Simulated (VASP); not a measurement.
**Which native defect does ZrC form most easily?**

Which native defect is cheapest in ZrC, and how does that change with the growth condition? The start is a cell from a database of measured crystal structures.

Program: VASP 6.6.1. Level of theory: PBEsol; plane waves and PAW (Zr_sv, C), in the first sound run; inputs show where later runs differ. Results are calculated unless marked as measured.

The database entry behind the starting cell differs from later determinations by our own check (an axis about 0.7 % long against later determinations), so it need not match the best structure at ambient conditions.

### Step 1. The host crystal

It takes space group Fm-3m (No. 225, cubic). Conventional cell: a = 4.730 Å, b = 4.730 Å, c = 4.730 Å, α = 90.00°, β = 90.00°, γ = 90.00°. Nearest to Zr lie 6 C at 2.37 Å. C has 6 Zr at 2.37 Å nearest. Farther neighbours are not listed.

### Step 2. The host at zero pressure

The later steps need the crystal at this functional's own lattice; a raised cutoff keeps the stress reliable while the cell changes.

INCAR

```
SYSTEM = ZrC
PREC = Accurate
ENCUT = 520
EDIFF = 1E-06
NELM = 120
ISMEAR = 0
SIGMA = 0.05
LREAL = .FALSE.
ALGO = Normal
GGA = PS
NBANDS = 14
LASPH = .TRUE.
LORBIT = 11
LWAVE = .FALSE.
LCHARG = .FALSE.
KPAR = 8
IBRION = 2
NSW = 40
ISIF = 3
EDIFFG = -0.02
POTIM = 0.4
```

POSCAR

```
ZrC
1.0
    0.0000000000      2.3650000000      2.3650000000
    2.3650000000      0.0000000000      2.3650000000
    2.3650000000      2.3650000000      0.0000000000
Zr C
1 1
Direct
    0.5000000000      0.5000000000      0.5000000000
    0.0000000000      0.0000000000      0.0000000000
```

KPOINTS

```
Automatic mesh
0
Gamma
7 7 7
0 0 0
```

Potentials, in the order of the species: Zr_sv and C (PBE family, release 64).

Launch:

```bash
> mpirun -np 8 vasp_std
```

Log:

```text
[banner, memory and clock lines left out]
running    8 mpi-ranks, on    1 nodes
 distrk:  each k-point on    1 cores,    8 groups
 distr:  one band on    1 cores,    1 groups

 POSCAR found type information on POSCAR ZrC
 POSCAR found :  2 types and       2 ions
|                                                                             |
|           W    W    AA    RRRRR   N    N  II  N    N   GGGG   !!!           |
|           W    W   A  A   R    R  NN   N  II  NN   N  G    G  !!!           |
|           W    W  A    A  R    R  N N  N  II  N N  N  G       !!!           |
|           W WW W  AAAAAA  RRRRR   N  N N  II  N  N N  G  GGG   !            |
|           WW  WW  A    A  R   R   N   NN  II  N   NN  G    G                |
|           W    W  A    A  R    R  N    N  II  N    N   GGGG   !!!           |
|                                                                             |
|     For optimal performance we recommend to set                             |
|       NCORE = 2 up to number-of-cores-per-socket                            |
|     NCORE specifies how many cores store one orbital (NPAR=cpu/NCORE).      |
|     This setting can greatly improve the performance of VASP for DFT.       |
|     The default, NCORE=1 might be grossly inefficient on modern             |
|     multi-core architectures or massively parallel machines. Do your        |
|     Unfortunately you need to use the default for GW and RPA                |
|     calculations (for HF NCORE is supported but not extensively tested      |
|     yet).                                                                   |
|                                                                             |

|                                                                             |
|               ----> ADVICE to this user running VASP <----                  |
|                                                                             |
|     You enforced a specific xc type in the INCAR file but a different       |
|     [... a line on the potential file left out ...]
|     I HOPE YOU KNOW WHAT YOU ARE DOING!                                     |
|                                                                             |

 LDA part: xc-table for (Slater+PW92), standard interpolation
 POSCAR, INCAR and KPOINTS ok, starting setup
 FFT: planning ... GRIDC
 FFT: planning ... GRID_SOFT
 FFT: planning ... GRID
 WAVECAR not read
 entering main loop
       N       E                     dE             d eps       ncg     rms          rms(c)
DAV:   1     0.102563974536E+03    0.10256E+03   -0.88805E+03   560   0.116E+03
DAV:   2    -0.170104866253E+02   -0.11957E+03   -0.11022E+03   704   0.302E+02
DAV:   3    -0.236630914652E+02   -0.66526E+01   -0.66073E+01   906   0.604E+01
DAV:   4    -0.237982623608E+02   -0.13517E+00   -0.13516E+00   666   0.642E+00
DAV:   5    -0.238008706098E+02   -0.26082E-02   -0.26081E-02   778   0.650E-01    0.200E+01
DAV:   6    -0.207101129131E+02    0.30908E+01   -0.72987E+00   664   0.233E+01    0.737E+00
DAV:   7    -0.205703390963E+02    0.13977E+00   -0.49381E-01   646   0.589E+00    0.615E+00
DAV:   8    -0.205666762006E+02    0.36629E-02   -0.30452E-01   638   0.436E+00    0.395E+00
DAV:   9    -0.205423266196E+02    0.24350E-01   -0.72211E-02   608   0.196E+00    0.421E-01
DAV:  10    -0.205427341959E+02   -0.40758E-03   -0.19088E-03   784   0.450E-01    0.372E-01
DAV:  11    -0.205425026914E+02    0.23150E-03   -0.78393E-04   632   0.220E-01    0.472E-02
DAV:  12    -0.205424993674E+02    0.33240E-05   -0.16555E-05   676   0.289E-02    0.762E-03
DAV:  13    -0.205424990798E+02    0.28764E-06   -0.60958E-07   478   0.621E-03
   1 F= -.20542499E+02 E0= -.20542087E+02  d E =-.205425E+02
 curvature:   0.00 expect dE= 0.000E+00 dE for cont linesearch  0.000E+00
 trial: gam= 0.00000 g(F)=  0.235E-59 g(S)=  0.107E+00 ort = 0.000E+00 (trialstep = 0.100E+01)
 search vector abs. value=  0.107E+00
 bond charge predicted
       N       E                     dE             d eps       ncg     rms          rms(c)
DAV:   1    -0.211700010517E+02   -0.62750E+00   -0.20572E+01   608   0.462E+01    0.108E+01
DAV:   2    -0.206045952901E+02    0.56541E+00   -0.10565E+00   622   0.119E+01    0.303E+00
DAV:   3    -0.205080642684E+02    0.96531E-01   -0.61068E-01   824   0.576E+00    0.119E+00
DAV:   4    -0.205217430334E+02   -0.13679E-01   -0.12959E-02   788   0.838E-01    0.806E-01
DAV:   5    -0.205340266063E+02   -0.12284E-01   -0.26048E-02   882   0.803E-01    0.127E-01
DAV:   6    -0.205340330998E+02   -0.64935E-05   -0.14829E-04   572   0.900E-02    0.130E-01
DAV:   7    -0.205340196406E+02    0.13459E-04   -0.30942E-05   832   0.540E-02    0.993E-02
DAV:   8    -0.205341339153E+02   -0.11427E-03   -0.75070E-05   934   0.801E-02    0.436E-02
DAV:   9    -0.205341350413E+02   -0.11260E-05   -0.18841E-06   492   0.122E-02    0.306E-02
DAV:  10    -0.205341364170E+02   -0.13757E-05   -0.74599E-07   340   0.109E-02    0.741E-03
DAV:  11    -0.205341367019E+02   -0.28496E-06   -0.12755E-07   304   0.406E-03
   2 F= -.20534137E+02 E0= -.20533744E+02  d E =0.836238E-02
 trial-energy change:    0.008362  1 .order    0.011515   -0.107075    0.130105
 step:   0.4713(harm=  0.4515)  dis= 0.00000  next Energy=   -20.568063 (dE=-0.256E-01)
 bond charge predicted
       N       E                     dE             d eps       ncg     rms          rms(c)
DAV:   1    -0.207353578608E+02   -0.20122E+00   -0.56303E+00   614   0.248E+01    0.560E+00
DAV:   2    -0.205920018074E+02    0.14336E+00   -0.38916E-01   686   0.706E+00    0.162E+00
DAV:   3    -0.205615311909E+02    0.30471E-01   -0.13743E-01   834   0.274E+00    0.414E-01
DAV:   4    -0.205648891824E+02   -0.33580E-02   -0.66652E-03   912   0.588E-01    0.439E-01
DAV:   5    -0.205677976951E+02   -0.29085E-02   -0.16897E-03   922   0.259E-01    0.104E-01
DAV:   6    -0.205684326731E+02   -0.63498E-03   -0.13361E-03   906   0.225E-01    0.382E-02
DAV:   7    -0.205684444715E+02   -0.11798E-04   -0.21629E-05   596   0.501E-02    0.546E-03
DAV:   8    -0.205684442963E+02    0.17523E-06   -0.18773E-06   770   0.108E-02
   3 F= -.20568444E+02 E0= -.20568051E+02  d E =-.259452E-01
 curvature:  -0.23 expect dE=-0.134E-05 dE for cont linesearch -0.134E-05
 trial: gam=-0.00740 g(F)=  0.957E-61 g(S)=  0.595E-05 ort = 0.798E-03 (trialstep = 0.894E+00)
 search vector abs. value=  0.430E-09
 reached required accuracy - stopping structural energy minimisation
```

The job ended after 9.2 s (8 MPI ranks of AMD EPYC 7R43, shared host; peak memory 1.2 GiB; 68 s of CPU time).

Lines that name or quote the potential files are left out of all logs, and their timing lines are given in words.

From OUTCAR (step 2):

```text
ion  position               nearest neighbor table
   1  0.500  0.500  0.500-   2 2.37   2 2.37   2 2.37   2 2.37   2 2.37   2 2.37
   2  0.000  0.000  0.000-   1 2.37   1 2.37   1 2.37   1 2.37   1 2.37   1 2.37

  LATTYP: Found a face centered cubic cell.
 ALAT       =     4.7300000000

 Subroutine GETGRP returns: Found 48 space group operations
 (whereof 48 operations were pure point group operations)

The static configuration has the point symmetry O_h .

 Found     20 irreducible k-points:

   k-points           NKPTS =     20   k-points in BZ     NKDIM =     20   number of bands    NBANDS=     14

   dimension x,y,z NGX =    28 NGY =   28 NGZ =   28
   dimension x,y,z NGXF=    56 NGYF=   56 NGZF=   56

   ENCUT  =  520.0 eV  38.22 Ry    6.18 a.u.   6.22  6.22  6.22*2*pi/ulx,y,z

   NELECT =      16.0000    total number of electrons

 k-points in reciprocal lattice and weights: Automatic mesh
   0.00000000  0.00000000  0.00000000       0.003
   0.14285714  0.00000000  0.00000000       0.023
   0.28571429  0.00000000  0.00000000       0.023
   0.42857143  0.00000000  0.00000000       0.023
   0.14285714  0.14285714  0.00000000       0.017
   0.28571429  0.14285714  0.00000000       0.070
   0.42857143  0.14285714  0.00000000       0.070
  -0.42857143  0.14285714  0.00000000       0.070
  -0.28571429  0.14285714  0.00000000       0.070
[...]
-0.42857143  0.42857143  0.14285714       0.070
  -0.28571429  0.42857143  0.14285714       0.070

 average (electrostatic) potential at core
       1 -72.7354       2 -44.0326

 E-fermi :   9.6909

 k-point     1 :       0.0000    0.0000    0.0000
  band No.  band energies     occupation
      1     -38.1960      2.00000
      2     -15.9245      2.00000
      3     -15.9245      2.00000
      4     -15.9245      2.00000
      5      -1.6361      2.00000
      6      10.6676      0.00000
      7      10.6676      0.00000
      8      10.6676      0.00000
      9      10.7696      0.00000
     10      10.7696      0.00000
    ...

 k-point     2 :       0.1429    0.0000    0.0000
  band No.  band energies     occupation
    ...
      4     -15.9407      2.00000
      5      -1.1673      2.00000
      6       8.6368      2.00000
      7       9.0805      2.00000
      8       9.0805      2.00000
      9      11.4003      0.00000
     10      11.4003      0.00000
     11      11.8804      0.00000
     12      14.4977      0.00000
     13      14.4977      0.00000
    ...

 k-point     3 :       0.2857    0.0000    0.0000
  band No.  band energies     occupation
    ...
      4     -15.9768      2.00000
      5       0.0086      2.00000
      6       6.3827      2.00000
      7       7.5898      2.00000
      8       7.5898      2.00000
      9      12.6545      0.00000
     10      12.6545      0.00000
     11      12.7901      0.00000
     12      17.3497      0.00000
     13      17.3497      0.00000
    ...

  Total       -0.0101363     -0.0101363     -0.0101363     -0.0000000     -0.0000000      0.0000000
  in kB       -0.6372080     -0.6372080     -0.6372080     -0.0000000     -0.0000000      0.0000000
  external PRESSURE =      -0.6372080 kB  Pullay stress =       0.0000000 kB

  energy-cutoff  :      520.00
  volume of cell :       25.49
      direct lattice vectors                 reciprocal lattice vectors
     0.000000000  2.335746446  2.335746446    -0.214064331  0.214064331  0.214064331
     2.335746446  0.000000000  2.335746446     0.214064331 -0.214064331  0.214064331
     2.335746446  2.335746446  0.000000000     0.214064331  0.214064331 -0.214064331

 POSITION                                       TOTAL-FORCE (eV/Angst)
 -----------------------------------------------------------------------------------
      2.33575      2.33575      2.33575         0.000000      0.000000     -0.000000
      0.00000      0.00000      0.00000         0.000000     -0.000000      0.000000
 -----------------------------------------------------------------------------------
    total drift:                                0.000000      0.000000      0.000000

  FREE ENERGIE OF THE ION-ELECTRON SYSTEM (eV)
  ---------------------------------------------------
  free  energy   TOTEN  =       -20.5684442963 eV

  energy  without entropy=      -20.5676577603  energy(sigma->0) =      -20.56805103

 reached required accuracy - stopping structural energy minimisation

 total charge
# of ion       s       p       d       tot
------------------------------------------
    1        2.180   6.045   1.665   9.890
    2        0.882   1.472   0.000   2.353
--------------------------------------------------
tot          3.062   7.517   1.665  12.244

[... 3 further parts left out ...]
```

The k-mesh is coarse for a metal. The PAW data sets were made with PBE, which is usual practice but a small mismatch for other functionals. The run keeps the 48 symmetry operations of its start, so it cannot find a distortion of lower symmetry.

Step by step:

```tsv
step	energy less that of the first step (eV)	largest force (eV/Å)	pressure (GPa)	volume (Å³)
1	0.0000	0.0000	-8.24	26.46
2	0.0084	0.0000	10.84	24.43
3	-0.0259	0.0000	-0.06	25.49
```

```tsv
conventional cell, symmetrised	before	after	change
a (Å)	4.730	4.671	-1.2 %
b (Å)	4.730	4.671	-1.2 %
c (Å)	4.730	4.671	-1.2 %
volume (Å³/atom)	13.23	12.74	-3.7 %
```

Final coordinates:

```cif
data_structure
_symmetry_space_group_name_H-M 'P 1'
_symmetry_Int_Tables_number 1
_cell_length_a 3.3032
_cell_length_b 3.3032
_cell_length_c 3.3032
_cell_angle_alpha 60.000
_cell_angle_beta 60.000
_cell_angle_gamma 60.000
_cell_volume 25.49
loop_
_atom_site_label
_atom_site_type_symbol
_atom_site_fract_x
_atom_site_fract_y
_atom_site_fract_z
_atom_site_occupancy
Zr1 Zr 0.50000 0.50000 0.50000 1
C2 C 0.00000 0.00000 0.00000 1
```

This step gave:

```
electronic cycles       : 32
electrons               : 16
free energy (TOTEN)     : -20.57 eV
energy at zero smearing : -20.57 eV
Fermi energy            : 9.691 eV
metallic                : yes
```

The run ended after 3 ionic steps, 0.026 eV below its first step, once forces and stress met EDIFFG = -0.02.

[end of part 1 of 6]

[Lines on the potential files, build, host, timing and source positions are cut from VASP's logs without a mark.]

[Logs are printed without paths, hosts, clocks, repeated set-up lines and the standing remarks that a program may print on its own settings, such as how far it seeks lower states.]

[Hosts, paths, dates, database ids (printed as entryN), source tags and the programs' standing remarks are cut or masked in the printed files.]

[Runs that stopped without an error message from VASP are left out.]

[In band tables of VASP the shares of atoms and orbitals are scaled to a sum of 1 inside the atoms' spheres.]
